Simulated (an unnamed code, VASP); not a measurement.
## ZnO (P6_3mc): VASP beside the unnamed code

One calculation is typed for both programs; each brings its own data sets. How far apart do they land? The cell is taken from a series of runs on this material, whose earlier steps may have relaxed, scaled, displaced or heated it; both programs get it as it stands.

Program: the unnamed code. Level of theory: plane waves, with VASP 6.6.1 beside it; PBE0 form with 35 % exact exchange. Results are calculated unless marked as measured.

**1. Set-up**

The structure is hexagonal, space group P6_3mc (No. 186). Conventional cell: a = 3.231 Å, b = 3.231 Å, c = 5.215 Å, α = 90.00°, β = 90.00°, γ = 120.00°. Nearest to Zn lie 4 O at 1.97 to 1.98 Å. Nearest to O lie 4 Zn at 1.97 to 1.98 Å. Farther neighbours and most contacts between anions are not listed.

As a file:

```cif
data_structure
_symmetry_space_group_name_H-M 'P6_3mc'
_symmetry_Int_Tables_number 186
_cell_length_a 3.2312
_cell_length_b 3.2312
_cell_length_c 5.2151
_cell_angle_alpha 90.000
_cell_angle_beta 90.000
_cell_angle_gamma 120.000
_cell_volume 47.15
loop_
_atom_site_label
_atom_site_type_symbol
_atom_site_symmetry_multiplicity
_atom_site_Wyckoff_symbol
_atom_site_fract_x
_atom_site_fract_y
_atom_site_fract_z
_atom_site_occupancy
Zn1 Zn 2 b 0.66667 0.33333 0.49936 1
O1 O 2 b 0.66667 0.33333 0.12033 1
```

**2. The unnamed code: single point, PBE0 form with 35 % exact exchange**

The unnamed code runs on its PAW soft_1 files.

A single point takes one fixed geometry, so differences don't come from the geometry; what else differs is listed under the comparison.

input.yaml

```yaml
crystal:
  lattice:
    - [-4.846826935, 2.798316835, 5.21511423]
    - [4.846826935, -2.798316835, 5.21511423]
    - [1.61560898, 2.798316835, -5.21511423]
  atoms:
    - { symbol: Zn, position: [0.416987, 0.083654, -9.500978928197e-18] }
    - { symbol: Zn, position: [0.416987, 0.583654, 0.5] }
    - { symbol: Zn, position: [0.916987, 0.083654, 0.5] }
    - { symbol: Zn, position: [0.916987, 0.583654, 8.233047246136e-17] }
    - { symbol: Zn, position: [0.333654, 0.166987, 0.5] }
    - { symbol: Zn, position: [0.333654, 0.666987, 1.751926248447e-16] }
    - { symbol: Zn, position: [0.833654, 0.166987, -7.460755569593e-17] }
    - { symbol: Zn, position: [0.833654, 0.666987, 0.5] }
    - { symbol: O, position: [0.106501, 0.273168, 0.5] }
    - { symbol: O, position: [0.106501, 0.773168, 1.296127199049e-16] }
    - { symbol: O, position: [0.606501, 0.273168, -9.243188502018e-17] }
    - { symbol: O, position: [0.606501, 0.773168, 0.5] }
    - { symbol: O, position: [0.023168, 0.356501, 1.392081454413e-16] }
    - { symbol: O, position: [0.023168, 0.856501, 0.5] }
    - { symbol: O, position: [0.523168, 0.356501, 0.5] }
    - { symbol: O, position: [0.523168, 0.856501, 6.450614313712e-17] }
basis:
  ecutwfc: 420.0
  ecutrho_ratio: 4
  xc_grid: 2
  fft_grid_basis: typed
  precision: f64
kpoints:
  mp_grid: { grid: [2, 2, 2] }
  band_path: { path: [VBM, CBM], npoints: 1 }
hamiltonian:
  xc: { preset: pbe0, exx: 0.35 }
  pseudopotentials:
    kind: paw
    paw: { folder: soft_1, O: "soft_1/O.paw", Zn: "soft_1/Zn.paw" }
scf:
  max_iter: 60
  occupations: { method: fixed }
output:
  forces: true
checkpoint:
  write: "../host.hyb.run"
  compress: false
  write_wavefunctions: true
  write_every: 100000
```

On the command line:

```console
$ dft run input.yaml --threads 32 --pin off --max-ram 84787MiB --backend cuda --events-out ev --progress --plain --runs-dir out --max-vram 78GiB
```

Numbers of over 12 decimals in the logs are rounded to 6 here.

The log of the run:

```text
Engine: dft, aarch64-unknown-linux-gnu
Pseudopotentials: kind: paw
Pseudopotential: Zn, paw, valence charge 12, recommended cutoff 420 eV (normal), soft_1/Zn.paw
Pseudopotential: O, paw, valence charge 6, recommended cutoff 420 eV (normal), soft_1/O.paw
Functional definition: unnamed
  parameter a_1 = 0.35
  exchange = (1 - a_1)*pbe_x + a_1*exact_x
  correlation = pbe_c
davidson cushion auto → on  (no smearing: the cushion is to keep the highest requested band from converging to the state above it; pin scf.eigensolver.cushion to override)
[...]
Crystal: 16 atoms, lattice volume = 188.620 Å³
Basis set: ecut = 420 eV, 3713 PW (Γ), exchange–correlation on 108×108×90 points (8 copies of the dense FFT grid, shifted against one another)
Bands: 88, of which v1, the nominal top of the filled ones, is band 72 counted from 1 (71 counted from 0)
Symmetry: 16 space group operations
Space group: P63mc (ITA 186), of the structure as read, at distance tolerance 5.7e-5 Å
k-points: 5 of 8
Non-local potential: Zn, projectors of the file, l = 0: 2, l = 1: 2, l = 2: 3, l = 3: 1
Non-local potential: O, projectors of the file, l = 0: 2, l = 1: 2, l = 2: 1
PAW form: soft (Blöchl's): semilocal exchange-correlation on the pseudo side does not see the compensation charge
PAW frozen core: Zn, regenerated for the run's functional, and the local potential with it (the file was generated under x = pbe(κ = 0.804, μ = 0.219515), c = pbe(β = 0.066725))
PAW frozen core: O, regenerated for the run's functional, and the local potential with it (the file was generated under x = pbe(κ = 0.804, μ = 0.219515), c = pbe(β = 0.066725))
PAW one-centre angular grid: Zn, 590 points (default); XC on 64 Gauss nodes
PAW one-centre angular grid: O, 110 points (default); XC on 64 Gauss nodes
Initial density: superposition of atomic densities (chi_scale 0.1, normalization cell, long waves kept (reshape's long-wave potential 0.00 eV rms))
Initial wavefunctions: pseudopotential atomic-orbital guess
[...]
Functional: x = pbe(κ = 0.804, μ = 0.219515), c = pbe(β = 0.066725), warm-up for x = 0.65 pbe(κ = 0.804, μ = 0.219515) + 0.35 exact, c = pbe(β = 0.066725)
SCF iter   1: F=—  HF=-31098.153038 eV  |Δ(HF+E_count)|=         —  Δρ=1.15e-1  dr2=1.30e1  Hψ=1508
preconditioner: auto → none  [insulator: Δε(μ)=1.283 eV  Ē_g=13.980 eV  n_scr=58 (ndim 8)  ℏωp=32.4 eV  f_vac=0.000]
SCF iter   2: F=—  HF=-31095.498979 eV  |Δ(HF+E_count)|=    2.65e0  Δρ=3.90e-2  dr2=1.67e0  Hψ=1344
[...]
SCF iter   8: F=-31094.565122 eV  HF=-31094.565123 eV  |Δ(HF+E_count)|=   3.43e-5  Δρ=3.69e-5  dr2=1.38e-6  Hψ=1396
SCF 1 stopped early in 8 iterations: F = -31094.565122 eV  dr2 = 1.38e-6
  greatest PAW one-centre occupation: 0.987 electrons in one spin orbital (limit 2), on the Zn atom at site 7 (counted from 0), in its partial waves of l = 2
[...]
Exchange kernel: α = 0.3500, full range, Wigner–Seitz truncation, v(0) = 4557.3363 eV·Å³, q-mesh 2×2×2, nearest image of the exchange supercell L = 12.27 Å, pair-density grid 36×40×36, without the augmentation charges, whose exchange is taken in its separable form by FFT convolution over the k-point mesh (the finest that the files' search goes to), smooth part of the exact exchange by density-matrix convolution in up
Frozen-core exchange: fock
SCF iter   1: F=—  HF=-31095.672759 eV  |Δ(HF+E_count)|=         —  Δρ=3.29e-2  dr2=1.08e0  Hψ=4234
preconditioner: auto → none  [insulator: Δε(μ)=4.317 eV  Ē_g=18.041 eV  n_scr=58 (ndim 8)  ℏωp=32.4 eV  f_vac=0.036]
SCF iter   2: F=—  HF=-31095.286875 eV  |Δ(HF+E_count)|=   3.86e-1  Δρ=8.33e-3  dr2=1.00e-1  Hψ=3108
[...]
SCF iter   7: F=-31095.572604 eV  HF=-31095.572655 eV  |Δ(HF+E_count)|=   3.67e-5  Δρ=2.03e-4  dr2=5.64e-5  Hψ=1823
SCF 2 stopped early in 7 iterations: F = -31095.572604 eV  dr2 = 5.64e-5
  Residual-converged pass: ⟨swp⟩=3.8  Hψ=1326  notcnv=0  max |occ|·‖R‖ = 6.6e-6 eV (tolerance 6.7e-6 eV)  dr2=5.66e-5  dr2_onsite=2.03e-5  max |Δocc| = 0.0e0
  greatest PAW one-centre occupation: 0.990 electrons in one spin orbital (limit 2), on the Zn atom at site 3 (counted from 0), in its partial waves of l = 2
hybrid outer 1: dexx = +3.259e-1 eV, tail = 1.78e-3 eV
[...]
Exchange kernel: α = 0.3500, full range, Wigner–Seitz truncation, v(0) = 4557.3363 eV·Å³, q-mesh 2×2×2, nearest image of the exchange supercell L = 12.27 Å, pair-density grid 36×40×36, without the augmentation charges, whose exchange is taken in its separable form by FFT convolution over the k-point mesh (the finest that the files' search goes to), smooth part of the exact exchange by density-matrix convolution in up
Frozen-core exchange: fock
SCF iter   1: F=—  HF=-31095.560816 eV  |Δ(HF+E_count)|=         —  Δρ=2.85e-4  dr2=9.91e-5  Hψ=1056
[...]
SCF iter   7: F=-31095.560881 eV  HF=-31095.560881 eV  |Δ(HF+E_count)|=   1.69e-8  Δρ=9.53e-7  dr2=1.33e-9  Hψ=1448
SCF 3 converged in 7 iterations: F = -31095.560881 eV  dr2 = 1.33e-9
  Residual-converged pass: ⟨swp⟩=3.0  Hψ=1241  notcnv=0  max |occ|·‖R‖ = 6.4e-7 eV (tolerance 7.8e-7 eV)  dr2=1.30e-9  dr2_onsite=4.88e-10  max |Δocc| = 0.0e0
[...]
hybrid outer 2: dexx = +5.502e-5 eV, tail = 1.52e-6 eV, Δε = 1.41e-2 eV (about 5.44e-4 eV left of the loop's levels), ΔF = 1.40e-3 eV/Å (tail 7.36e-4)
[...]
Frozen-core exchange: fock
SCF iter   1: F=—  HF=-31095.560877 eV  |Δ(HF+E_count)|=         —  Δρ=1.07e-5  dr2=8.99e-8  Hψ=1038
[...]
SCF iter   2: F=—  HF=-31095.560877 eV  |Δ(HF+E_count)|=   2.20e-8  Δρ=3.66e-6  dr2=1.75e-8  Hψ=1647
SCF iter   3: F=-31095.560877 eV  HF=-31095.560877 eV  |Δ(HF+E_count)|=   3.66e-9  Δρ=1.53e-6  dr2=1.93e-9  Hψ=1119
SCF 4 converged in 3 iterations: F = -31095.560877 eV  dr2 = 1.93e-9
[...]
hybrid outer 3: dexx = +5.322e-8 eV, tail = 1.10e-8 eV, Δε = 3.06e-4 eV (about 4.13e-5 eV left of the loop's levels), ΔF = 5.89e-5 eV/Å (tail 1.33e-4)
[...]
NSCF: frozen V_eff on 46 k-points
[...]
NSCF: frozen V_eff on 46 k-points
[...]
NSCF: frozen V_eff on 46 k-points
[...]
NSCF: frozen V_eff on 18 k-points
[...]
NSCF: frozen V_eff on 4 k-points
[...]
NSCF: frozen V_eff on 4 k-points
[...]
NSCF: frozen V_eff on 4 k-points
[...]
NSCF: frozen V_eff on 4 k-points
[...]
NSCF: frozen V_eff on 4 k-points
[...]
NSCF: frozen V_eff on 2 k-points
hybrid SCF converged: 3 outer / 17 inner (+8 warm-up), last move |dexx| = 5.32e-8 eV, tail = 1.10e-8 eV
Stability not checked: this state was not tested for a lower state beside it, because the functional holds exact exchange (a hybrid, or Hartree-Fock), whose exchange loop this test does not read (fock_operator; see scf.lower_state_search)
Free energy (F): -31095.560877 eV
Frozen-core exchange: fock
Harris-Foulkes:  -31095.560877 eV  (|F-HF|=1.33e-9)
Internal energy: -31095.560877 eV  (E = F + TS)
E sigma→0 (E₀):  -31095.560877 eV
Fermi energy:    4.945449 eV
--- Per-component energies (eV) ---
  E_band       = -229.980521
  E_kinetic    = 2525.311368
  E_local      = -17833.355269  (includes V_loc(G=0)·N_el)
  E_nonlocal   = 7081.411133
  E_hartree    = 6753.947745
  E_xc         = -809.381862
  E_vxc        = -769.393985  (∫ρ·V_xc dr)
  E_exx        = -773.522323  (= α·E_x^exact, valence–valence)
  E_paw        = -16157.828637  (= ΣΔE_a)
  E_vpaw       = -3194.809654  (= ΣTr[D̂ρ^β])
  E_aug_tail   = 0.004594  (compensation charges beyond the density's cutoff)
  E_ewald      = -11888.203664
  E_core_change = 6.056044  (= ΣΔE_core)
  E_smearing   = -0.000000  (= −TS)
  E_closure    = -0.000006  (closes the sum)
  Σ components = -31095.560877   (vs F -31095.560877, Δ=-3.64e-12)
--- Forces (eV/Å), atoms counted from 1 ---
  atom   1  Zn    -0.00035136     0.00020286    -0.01476279
  atom   2  Zn    -0.00035136     0.00020286    -0.01476279
  atom   3  Zn    -0.00035136     0.00020286    -0.01476279
  atom   4  Zn    -0.00035136     0.00020286    -0.01476279
  atom   5  Zn     0.00035136    -0.00020286    -0.01476279
  atom   6  Zn     0.00035136    -0.00020286    -0.01476279
  [... 10 more lines of this table ...]
  max |Σ_I F_I| component: 7.13e-6 eV/Å
--- Band table (eV; the first three rows and the last of 5) ---
  k-point 0: bands = ["-15.1820", "-14.4263", "-14.3910", "-14.2956", "-14.2956", "-14.2956", "-14.2956", "-14.1843", "-2.2839", "-2.2839", "-2.2839", "-2.2839", "-2.2718", "-2.2397", "-2.2394", "-2.2
  k-point 1: bands = ["-14.5520", "-14.5520", "-14.5520", "-14.5520", "-14.4378", "-14.4378", "-14.1787", "-14.1787", "-2.2947", "-2.2947", "-2.2947", "-2.2947", "-2.2018", "-2.2018", "-1.9545", "-1.9
  k-point 2: bands = ["-14.7605", "-14.7605", "-14.3954", "-14.3954", "-14.3434", "-14.3434", "-14.2118", "-14.2118", "-2.3255", "-2.3255", "-2.1594", "-2.1594", "-2.1437", "-2.1437", "-2.0506", "-2.0
  k-point 4: bands = ["-14.7966", "-14.7966", "-14.4265", "-14.4265", "-14.2957", "-14.2957", "-14.1844", "-14.1844", "-2.2837", "-2.2837", "-2.2717", "-2.2717", "-2.2130", "-2.2130", "-2.1667", "-2.1
  guard bands above this table: 8 of the run's 88 bands. The solve was not asked for them (output.publish_guard_bands: true or output.eigenvalues: true publishes all)
```

Elapsed: 2.7 min, on 1 × NVIDIA GB200 (shared by up to 2 runs) with 32 threads of Arm Neoverse V2, shared host; peak memory 1.7 GiB.

The column dr2 measures how far the density is from self-consistency, as an energy; F and HF (Harris–Foulkes) agree once it is small.

(Continued in part 2 of 2.)

[Lines on the potential files, build, host, timing and source positions are cut from VASP's logs without a mark.]

[Logs are printed without paths, hosts, clocks, repeated set-up lines and the standing remarks that a program may print on its own settings, such as how far it seeks lower states.]

[Hosts, paths, dates, database ids (printed as entryN), source tags and the programs' standing remarks are cut or masked in the printed files.]

[VASP runs that did not converge can be left out without a line of their own.]
